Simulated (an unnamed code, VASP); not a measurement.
**Cross-check of AlAs between VASP and the unnamed code**

Wanted: the spread between two codes on one cell, functional and k mesh. The cell is taken from a series of runs on this material, whose earlier steps may have relaxed, scaled, displaced or heated it; both programs get it as it stands.

Method: plane waves, with VASP 6.6.1 beside it; PBE, in the unnamed code.

### 1. Set-up

The structure is cubic, space group F-43m (No. 216). The conventional cell has a = 5.840 Å, b = 5.840 Å, c = 5.840 Å, α = 90.00°, β = 90.00°, γ = 90.00°. Nearest to Al lie 4 As at 2.53 Å. Nearest to As lie 4 Al at 2.53 Å. Farther neighbours are not listed.

As a file:

```cif
data_structure
_symmetry_space_group_name_H-M 'F-43m'
_symmetry_Int_Tables_number 216
_cell_length_a 5.8404
_cell_length_b 5.8404
_cell_length_c 5.8404
_cell_angle_alpha 90.000
_cell_angle_beta 90.000
_cell_angle_gamma 90.000
_cell_volume 199.22
loop_
_atom_site_label
_atom_site_type_symbol
_atom_site_symmetry_multiplicity
_atom_site_Wyckoff_symbol
_atom_site_fract_x
_atom_site_fract_y
_atom_site_fract_z
_atom_site_occupancy
Al1 Al 4 a 0.00000 0.00000 0.00000 1
As1 As 4 c 0.25000 0.25000 0.25000 1
```

### 2. VASP: zone-centre phonons, PBE

Second derivatives magnify differences that forces hide, and they need a tight electronic threshold.

Lines of VASP's logs that name or quote its potential files are left out.

The input, INCAR:

```
SYSTEM = AlAs
PREC = Accurate
ENCUT = 500
EDIFF = 1E-08
NELM = 120
ISMEAR = 0
SIGMA = 0.01
LREAL = .FALSE.
ALGO = Normal
GGA = PE
NBANDS = 10
LORBIT = 11
LWAVE = .FALSE.
LCHARG = .FALSE.
ISIF = 2
IBRION = 8
LEPSILON = .TRUE.
LASPH = .TRUE.
GGA_COMPAT = .FALSE.
EFERMI = MIDGAP
KPAR = 2
```

The input, POSCAR:

```
AlAs
1.0
    0.0000000000      2.9201907827      2.9201907827
    2.9201907827      0.0000000000      2.9201907827
    2.9201907827      2.9201907827      0.0000000000
Al As
1 1
Direct
    0.0000000000      0.0000000000      0.0000000000
    0.7500000000      0.7500000000      0.7500000000
```

The input, KPOINTS:

```
Automatic mesh
0
Gamma
12 12 12
0 0 0
```

PAW data sets: Al and As (PBE family, release 64).

Launch:

```sh
$ mpirun -np 2 vasp_std
```

Numbers of over 12 decimals in the logs are rounded to 6 here.

Output:

```text
[banner, memory and clock lines left out]
running    2 mpi-ranks, on    1 nodes
 distrk:  each k-point on    1 cores,    2 groups
 distr:  one band on    1 cores,    1 groups

 POSCAR found type information on POSCAR AlAs
 POSCAR found :  2 types and       2 ions
 LDA part: xc-table for (Slater+PW92), standard interpolation
 POSCAR, INCAR and KPOINTS ok, starting setup
 FFT: planning ... GRIDC
 FFT: planning ... GRID_SOFT
 FFT: planning ... GRID
 WAVECAR not read
 entering main loop
       N       E                     dE             d eps       ncg     rms          rms(c)
DAV:   1     0.132951507504E+02    0.13295E+02   -0.29024E+03  1440   0.572E+02
DAV:   2    -0.863103718081E+01   -0.21926E+02   -0.21271E+02  1928   0.874E+01
DAV:   3    -0.955624147317E+01   -0.92520E+00   -0.92374E+00  1806   0.186E+01
DAV:   4    -0.956355730861E+01   -0.73158E-02   -0.73151E-02  1718   0.194E+00
DAV:   5    -0.956368832910E+01   -0.13102E-03   -0.13102E-03  1738   0.245E-01    0.296E+00
DAV:   6    -0.938471607503E+01    0.17897E+00   -0.38012E-01  1544   0.230E+00    0.170E+00
DAV:   7    -0.935938244501E+01    0.25334E-01   -0.15394E-01  1668   0.162E+00    0.656E-01
DAV:   8    -0.936006663148E+01   -0.68419E-03   -0.11329E-02  1554   0.519E-01    0.117E-01
DAV:   9    -0.936016913352E+01   -0.10250E-03   -0.46572E-04  1712   0.126E-01    0.676E-02
DAV:  10    -0.936033786320E+01   -0.16873E-03   -0.26250E-04  1604   0.906E-02    0.112E-02
DAV:  11    -0.936033950451E+01   -0.16413E-05   -0.29507E-05  1804   0.221E-02    0.633E-03
DAV:  12    -0.936033979567E+01   -0.29116E-06   -0.18661E-06  1596   0.789E-03    0.285E-03
DAV:  13    -0.936034004515E+01   -0.24948E-06   -0.46311E-07  1616   0.343E-03    0.120E-03
DAV:  14    -0.936034002729E+01    0.17858E-07   -0.17717E-08  1674   0.741E-04    0.453E-04
DAV:  15    -0.936034003070E+01   -0.34123E-08   -0.37605E-09   820   0.279E-04
   1 F= -.93603400E+01 E0= -.93603400E+01  d E =0.000000E+00
 Linear response reoptimize wavefunctions to high precision
DAV:   1    -0.936034003508E+01   -0.43801E-08   -0.59886E-10  1160   0.140E-04
DAV:   2    -0.936034003510E+01   -0.19952E-10   -0.45369E-11   804   0.448E-05
 Linear response G [H, r] |phi>, progress :
  Direction:   1
       N       E                     dE             d eps       ncg     rms
RMM:   1    -0.448849416292E+02   -0.44885E+02    0.31132E+01  3697   0.449E+01
RMM:   2    -0.357064163593E+02    0.91785E+01   -0.41584E+00  2365   0.117E+01
RMM:   3    -0.356838512931E+02    0.22565E-01   -0.14127E-01  2413   0.170E+00
RMM:   4    -0.356789325500E+02    0.49187E-02   -0.13501E-02  2557   0.295E-01
RMM:   5    -0.356778167341E+02    0.11158E-02   -0.36991E-04  2541   0.628E-02
RMM:   6    -0.356777969471E+02    0.19787E-04   -0.77269E-05  2617   0.148E-02
RMM:   7    -0.356777906634E+02    0.62837E-05   -0.24770E-06  2607   0.376E-03
RMM:   8    -0.356777901505E+02    0.51289E-06    0.19609E-05  2732   0.104E-03
RMM:   9    -0.356777900864E+02    0.64061E-07   -0.28860E-05  2616   0.356E-04
RMM:  10    -0.356777901254E+02   -0.39020E-07   -0.65355E-06  2086   0.174E-04
RMM:  11    -0.356777899997E+02    0.12574E-06   -0.33162E-06  1559   0.134E-04
RMM:  12    -0.356777899840E+02    0.15680E-07   -0.24477E-06  1318   0.130E-04
RMM:  13    -0.356777899653E+02    0.18738E-07   -0.16214E-06  1079   0.130E-04
RMM:  14    -0.356777899649E+02    0.34746E-09   -0.16480E-06   965   0.130E-04
 Linear response G [H, r] |phi>, progress :
  Direction:   2
       N       E                     dE             d eps       ncg     rms
RMM:   1    -0.470529545303E+02   -0.47053E+02   -0.17069E+01  3676   0.437E+01
RMM:   2    -0.378620007639E+02    0.91910E+01   -0.36233E+00  2359   0.111E+01
RMM:   3    -0.378463381766E+02    0.15663E-01   -0.12808E-01  2423   0.160E+00
RMM:   4    -0.378413799075E+02    0.49583E-02   -0.13270E-02  2558   0.281E-01
RMM:   5    -0.378402647738E+02    0.11151E-02   -0.34359E-04  2556   0.601E-02
RMM:   6    -0.378402446947E+02    0.20079E-04   -0.60735E-05  2636   0.139E-02
RMM:   7    -0.378402378896E+02    0.68050E-05   -0.26522E-06  2630   0.348E-03
RMM:   8    -0.378402368520E+02    0.10376E-05   -0.56659E-05  2751   0.944E-04
RMM:   9    -0.378402394121E+02   -0.25601E-05   -0.44532E-05  2594   0.315E-04
RMM:  10    -0.378402386512E+02    0.76094E-06    0.84425E-06  2006   0.151E-04
RMM:  11    -0.378402389764E+02   -0.32524E-06    0.25325E-06  1498   0.118E-04
RMM:  12    -0.378402389887E+02   -0.12228E-07    0.25846E-06  1299   0.115E-04
RMM:  13    -0.378402390144E+02   -0.25708E-07    0.14029E-06  1047   0.115E-04
RMM:  14    -0.378402390007E+02    0.13664E-07    0.25504E-06   951   0.115E-04
 Linear response G [H, r] |phi>, progress :
  Direction:   3
       N       E                     dE             d eps       ncg     rms
RMM:   1    -0.252012080590E+02   -0.25201E+02    0.19141E+02  3512   0.421E+01
RMM:   2    -0.230433017742E+02    0.21579E+01   -0.29700E+00  2352   0.101E+01
[...]
RMM:  11    -0.230526747912E+02   -0.50165E-07    0.29878E-07  1547   0.101E-04
RMM:  12    -0.230526747909E+02    0.30136E-09    0.39127E-07  1185   0.941E-05
RMM:  13    -0.230526747911E+02   -0.17834E-09    0.28185E-07   989   0.940E-05
RMM:  14    -0.230526747841E+02    0.70120E-08    0.24500E-07   860   0.940E-05
[...]
RMM:   6    -0.139213949932E+01   -0.10629E-02   -0.74452E-05  9594   0.437E-02    0.171E-02
RMM:   7    -0.139368063509E+01   -0.15411E-02   -0.34502E-05  9142   0.336E-02    0.206E-03
RMM:   8    -0.139372813468E+01   -0.47500E-04   -0.16099E-06  9903   0.450E-03    0.723E-04
RMM:   9    -0.139372532849E+01    0.28062E-05   -0.27047E-07  9453   0.224E-03    0.127E-04
RMM:  10    -0.139372801476E+01   -0.26863E-05   -0.22293E-08 10039   0.391E-04    0.899E-05
RMM:  11    -0.139372463703E+01    0.33777E-05    0.34595E-07  8820   0.147E-04    0.110E-05
RMM:  12    -0.139372491008E+01   -0.27305E-06    0.55881E-08  5932   0.364E-05    0.700E-06
 change of polarisation eV/A/(eV/A) component  1 :     2.510     0.681     0.387
 dielectric tensor                  component  1 :    10.118     2.474     1.407
 Linear response to external field, progress :
  Direction:   2
       N       E                     dE             d eps       ncg     rms          rms(c)
RMM:   1    -0.128548098461E+01   -0.12855E+01   -0.57512E+00 12836   0.337E+00
RMM:   2    -0.133253284503E+01   -0.47052E-01   -0.15403E-02  9151   0.627E-01    0.157E+00
RMM:   3    -0.129285943694E+01    0.39673E-01   -0.36428E-02  9150   0.867E-01    0.902E-01
RMM:   4    -0.136368339016E+01   -0.70824E-01   -0.42998E-02  9162   0.101E+00    0.175E-01
RMM:   5    -0.139107622161E+01   -0.27393E-01   -0.17526E-03  9200   0.256E-01    0.282E-02
RMM:   6    -0.139213913628E+01   -0.10629E-02   -0.74244E-05  9600   0.436E-02    0.171E-02
RMM:   7    -0.139368042087E+01   -0.15413E-02   -0.34394E-05  9135   0.336E-02    0.206E-03
RMM:   8    -0.139372796747E+01   -0.47547E-04   -0.15393E-06  9896   0.450E-03    0.723E-04
RMM:   9    -0.139372517838E+01    0.27891E-05    0.14943E-08  9440   0.224E-03    0.128E-04
RMM:  10    -0.139372786722E+01   -0.26888E-05    0.40869E-07 10034   0.392E-04    0.897E-05
RMM:  11    -0.139372464345E+01    0.32238E-05    0.33097E-07  8859   0.142E-04    0.135E-05
RMM:  12    -0.139372485801E+01   -0.21456E-06    0.97583E-08  5989   0.366E-05    0.696E-06
 change of polarisation eV/A/(eV/A) component  2 :     0.581     2.510     0.390
 dielectric tensor                  component  2 :     2.111    10.118     1.417
 Linear response to external field, progress :
  Direction:   3
       N       E                     dE             d eps       ncg     rms          rms(c)
RMM:   1    -0.128669677020E+01   -0.12867E+01   -0.57634E+00 12831   0.337E+00
RMM:   2    -0.133253339231E+01   -0.45837E-01   -0.15390E-02  9151   0.627E-01    0.157E+00
RMM:   3    -0.129285965346E+01    0.39674E-01   -0.36436E-02  9149   0.867E-01    0.902E-01
RMM:   4    -0.136368535094E+01   -0.70826E-01   -0.43016E-02  9163   0.101E+00    0.175E-01
RMM:   5    -0.139107617441E+01   -0.27391E-01   -0.17533E-03  9198   0.256E-01    0.282E-02
RMM:   6    -0.139213950321E+01   -0.10633E-02   -0.74408E-05  9601   0.437E-02    0.171E-02
RMM:   7    -0.139368037043E+01   -0.15409E-02   -0.34424E-05  9134   0.336E-02    0.206E-03
RMM:   8    -0.139372802700E+01   -0.47657E-04   -0.15748E-06  9907   0.450E-03    0.723E-04
RMM:   9    -0.139372519196E+01    0.28350E-05   -0.15354E-07  9454   0.224E-03    0.128E-04
RMM:  10    -0.139372787260E+01   -0.26806E-05   -0.66509E-09 10025   0.392E-04    0.897E-05
RMM:  11    -0.139372464866E+01    0.32239E-05   -0.18241E-08  8832   0.142E-04    0.136E-05
RMM:  12    -0.139372486280E+01   -0.21414E-06    0.24069E-08  5997   0.366E-05    0.694E-06
 change of polarisation eV/A/(eV/A) component  3 :     0.487     0.581     2.510
 dielectric tensor                  component  3 :     1.769     2.111    10.118
 Linear response DOF=           2
 Linear response progress:
  Degree of freedom:   1/  2
       N       E                     dE             d eps       ncg     rms          rms(c)
RMM:   1    -0.692127900213E-02   -0.69213E-02    0.21866E-03 13585   0.531E-01
RMM:   2    -0.587602118659E-02    0.10453E-02   -0.59804E-04  8659   0.140E-01    0.430E-02
RMM:   3    -0.578402729136E-02    0.91994E-04   -0.22049E-05  9184   0.312E-02    0.275E-02
RMM:   4    -0.569377962389E-02    0.90248E-04   -0.40410E-05  8800   0.309E-02    0.182E-03
RMM:   5    -0.568398616075E-02    0.97935E-05   -0.19609E-06  9478   0.356E-03    0.110E-03
RMM:   6    -0.567864002689E-02    0.53461E-05   -0.63421E-07  9201   0.172E-03    0.348E-04
RMM:   7    -0.567806942199E-02    0.57060E-06   -0.10226E-07  9423   0.528E-04    0.120E-04
RMM:   8    -0.567810608108E-02   -0.36659E-07    0.86675E-10  9391   0.203E-04    0.181E-05
RMM:   9    -0.567807539619E-02    0.30685E-07    0.15919E-08  9826   0.407E-05    0.891E-06
RMM:  10    -0.567808640303E-02   -0.11007E-07   -0.67695E-11  9814   0.129E-05    0.176E-06
RMM:  11    -0.567807812658E-02    0.82765E-08   -0.19874E-09  9839   0.485E-06    0.861E-07
 first order change of Fermi-energy   0.88755E+00
 force on displaced ion       1 direction 1 :  -7.667  -0.000  -0.000
 Born effective charge ion    1 direction 1 :   2.190   0.000   0.000
 Linear response progress:
  Degree of freedom:   2/  2
       N       E                     dE             d eps       ncg     rms          rms(c)
RMM:   1    -0.445751052627E-01   -0.44575E-01    0.88767E-02 12826   0.116E+00
RMM:   2    -0.447387949722E-01   -0.16369E-03   -0.93901E-04  8915   0.192E-01    0.799E-02
RMM:   3    -0.448977561601E-01   -0.15896E-03   -0.77846E-05  9233   0.391E-02    0.466E-02
RMM:   4    -0.452936403285E-01   -0.39588E-03   -0.63720E-05  9069   0.362E-02    0.554E-03
RMM:   5    -0.452867865007E-01    0.68538E-05   -0.47802E-06  9508   0.684E-03    0.207E-03
RMM:   6    -0.452785535342E-01    0.82330E-05   -0.44487E-08  9794   0.107E-03    0.111E-03
RMM:   7    -0.452752434997E-01    0.33100E-05   -0.26280E-08  9309   0.939E-04    0.648E-05
RMM:   8    -0.452755990801E-01   -0.35558E-06   -0.25632E-08  9775   0.174E-04    0.668E-05
RMM:   9    -0.452758092792E-01   -0.21020E-06   -0.15513E-08  9572   0.803E-05    0.884E-06
RMM:  10    -0.452758414780E-01   -0.32199E-07   -0.74451E-11 10184   0.148E-05    0.480E-06
RMM:  11    -0.452758531001E-01   -0.11622E-07    0.19490E-09  9761   0.787E-06    0.687E-07
RMM:  12    -0.452758528228E-01    0.27731E-09    0.84855E-10  7726   0.437E-06    0.320E-07
 first order change of Fermi-energy  -0.88724E+00
 force on displaced ion       2 direction 1 :  -7.671   0.000   0.000
 Born effective charge ion    2 direction 1 :  -2.199   0.000   0.000
 Born effective charges drift removed
 Linear response finished
```

Hardware: 2 MPI ranks of Intel Xeon Platinum 8488C (Sapphire Rapids), shared host.

Parts of OUTCAR (step 2):

```text
ion  position               nearest neighbor table
   1  0.000  0.000  0.000-   2 2.53   2 2.53   2 2.53   2 2.53
   2  0.750  0.750  0.750-   1 2.53   1 2.53   1 2.53   1 2.53

  LATTYP: Found a face centered cubic cell.
 ALAT       =     5.8403815654

 Subroutine GETGRP returns: Found 24 space group operations
 (whereof 24 operations were pure point group operations)

The static configuration has the point symmetry T_d .

 Found     72 irreducible k-points:

   k-points           NKPTS =     72   k-points in BZ     NKDIM =     72   number of bands    NBANDS=     10

   dimension x,y,z NGX =    30 NGY =   30 NGZ =   30
   dimension x,y,z NGXF=    60 NGYF=   60 NGZF=   60

   ENCUT  =  500.0 eV  36.75 Ry    6.06 a.u.   7.53  7.53  7.53*2*pi/ulx,y,z

   NELECT =       8.0000    total number of electrons

 k-points in reciprocal lattice and weights: Automatic mesh
   0.00000000  0.00000000  0.00000000       0.001
   0.08333333  0.00000000  0.00000000       0.005
   0.16666667  0.00000000  0.00000000       0.005
   0.25000000  0.00000000  0.00000000       0.005
   0.33333333  0.00000000  0.00000000       0.005
   0.41666667  0.00000000  0.00000000       0.005
   0.50000000  0.00000000  0.00000000       0.002
   0.08333333  0.08333333  0.00000000       0.003
   0.16666667  0.08333333  0.00000000       0.014
[...]
-0.33333333  0.50000000  0.16666667       0.007
  -0.25000000  0.50000000  0.25000000       0.003

 average (electrostatic) potential at core
       1 -77.0949       2 -50.3783

  Total       -1.0315192     -1.0315192     -1.0315192      0.0000000      0.0000000      0.0000000
  in kB      -33.1836553    -33.1836553    -33.1836553      0.0000000      0.0000000      0.0000000
  external PRESSURE =     -33.1836553 kB  Pullay stress =       0.0000000 kB

  energy-cutoff  :      500.00
  volume of cell :       49.80
      direct lattice vectors                 reciprocal lattice vectors
     0.000000000  2.920190783  2.920190783    -0.171221690  0.171221690  0.171221690
     2.920190783  0.000000000  2.920190783     0.171221690 -0.171221690  0.171221690
     2.920190783  2.920190783  0.000000000     0.171221690  0.171221690 -0.171221690

 POSITION                                       TOTAL-FORCE (eV/Angst)
 -----------------------------------------------------------------------------------
      0.00000      0.00000      0.00000        -0.000000     -0.000000     -0.000000
      4.38029      4.38029      4.38029         0.000000      0.000000      0.000000
 -----------------------------------------------------------------------------------
    total drift:                               -0.000000     -0.000000     -0.000000

 MACROSCOPIC STATIC DIELECTRIC TENSOR (including local field effects in DFT)
 ------------------------------------------------------
          10.117982     0.000000     0.000000
          -0.000000    10.117982     0.000000
          -0.000000    -0.000000    10.117982
 ------------------------------------------------------

 PIEZOELECTRIC TENSOR (including local field effects)  for field in x, y, z        (C/m^2)
          XX          YY          ZZ          XY          YZ          ZX
  --------------------------------------------------------------------------------
  x    -0.00000     0.00000     0.00000     0.00000     0.69123     0.00000
  y     0.00000     0.00000     0.00000     0.00000     0.00000     0.69123
  z    -0.00000    -0.00000    -0.00000     0.69123     0.00000     0.00000

 BORN EFFECTIVE CHARGES (including local field effects) (in |e|, cummulative output)
 ---------------------------------------------------------------------------------
 ion    1
    1     2.19700     0.00000     0.00000
    2     0.00000     2.19700     0.00000
    3     0.00000     0.00000     2.19700
 ion    2
    1    -2.19700    -0.00000    -0.00000
    2     0.00000    -2.19700     0.00000
    3     0.00000     0.00000    -2.19700

 Eigenvectors and eigenvalues of the dynamical matrix
 ----------------------------------------------------

   1 f  =    9.719852 THz    61.071634 2PiTHz  324.219376 cm-1    40.198061 meV
             X         Y         Z           dx          dy          dz
      0.000000  0.000000  0.000000     0.000000    0.857397    0.000000
      4.380286  4.380286  4.380286     0.000000   -0.514656    0.000000

   2 f  =    9.719852 THz    61.071634 2PiTHz  324.219376 cm-1    40.198061 meV
             X         Y         Z           dx          dy          dz
      0.000000  0.000000  0.000000     0.857397    0.000000    0.000000
      4.380286  4.380286  4.380286    -0.514656    0.000000    0.000000

   3 f  =    9.719852 THz    61.071634 2PiTHz  324.219376 cm-1    40.198061 meV
             X         Y         Z           dx          dy          dz
      0.000000  0.000000  0.000000     0.000000    0.000000    0.857397
      4.380286  4.380286  4.380286     0.000000    0.000000   -0.514656

   4 f/i=    0.001094 THz     0.006872 2PiTHz    0.036481 cm-1     0.004523 meV
             X         Y         Z           dx          dy          dz
      0.000000  0.000000  0.000000    -0.514656    0.000000    0.000000
      4.380286  4.380286  4.380286    -0.857397    0.000000    0.000000

   5 f/i=    0.001094 THz     0.006872 2PiTHz    0.036481 cm-1     0.004523 meV
             X         Y         Z           dx          dy          dz
      0.000000  0.000000  0.000000     0.000000   -0.514656    0.000000
      4.380286  4.380286  4.380286     0.000000   -0.857397    0.000000

   6 f/i=    0.001094 THz     0.006872 2PiTHz    0.036481 cm-1     0.004523 meV
             X         Y         Z           dx          dy          dz
      0.000000  0.000000  0.000000     0.000000    0.000000   -0.514656
      4.380286  4.380286  4.380286     0.000000    0.000000   -0.857397

 MACROSCOPIC STATIC DIELECTRIC TENSOR IONIC CONTRIBUTION
 ------------------------------------------------------
           2.286723    -0.000000    -0.000000
          -0.000000     2.286723     0.000000
          -0.000000     0.000000     2.286723
 ------------------------------------------------------

 ELASTIC MODULI CONTR FROM IONIC RELAXATION (kBar)
 Direction    XX          YY          ZZ          XY          YZ          ZX
 --------------------------------------------------------------------------------
 XX          -0.0000     -0.0000     -0.0000     -0.0000     -0.0000     -0.0000
 YY          -0.0000     -0.0000     -0.0000     -0.0000     -0.0000     -0.0000
 ZZ          -0.0000     -0.0000     -0.0000     -0.0000     -0.0000     -0.0000
 XY          -0.0000     -0.0000     -0.0000   -105.9883      0.0000      0.0000
 YZ          -0.0000     -0.0000     -0.0000      0.0000   -105.9883      0.0000
 ZX          -0.0000     -0.0000     -0.0000      0.0000      0.0000   -105.9883
 --------------------------------------------------------------------------------

 PIEZOELECTRIC TENSOR IONIC CONTR  for field in x, y, z        (C/m^2)
          XX          YY          ZZ          XY          YZ          ZX
  --------------------------------------------------------------------------------
  x    -0.00000    -0.00000    -0.00000     0.00000    -0.46324     0.00000
  y    -0.00000    -0.00000    -0.00000     0.00000     0.00000    -0.46324
  z    -0.00000    -0.00000    -0.00000    -0.46324     0.00000    -0.00000
```

The dielectric response converges more slowly with the mesh than energies do, so tensor and charges may still move on a finer one.

[end of part 1 of 2]

[Lines on the potential files, build, host, timing and source positions are cut from VASP's logs without a mark.]

[Logs are printed without paths, hosts, clocks, repeated set-up lines and the standing remarks that a program may print on its own settings, such as how far it seeks lower states.]

[Hosts, paths, dates, database ids (printed as entryN), source tags and the programs' standing remarks are cut or masked in the printed files.]

[VASP runs that did not converge can be left out without a line of their own.]
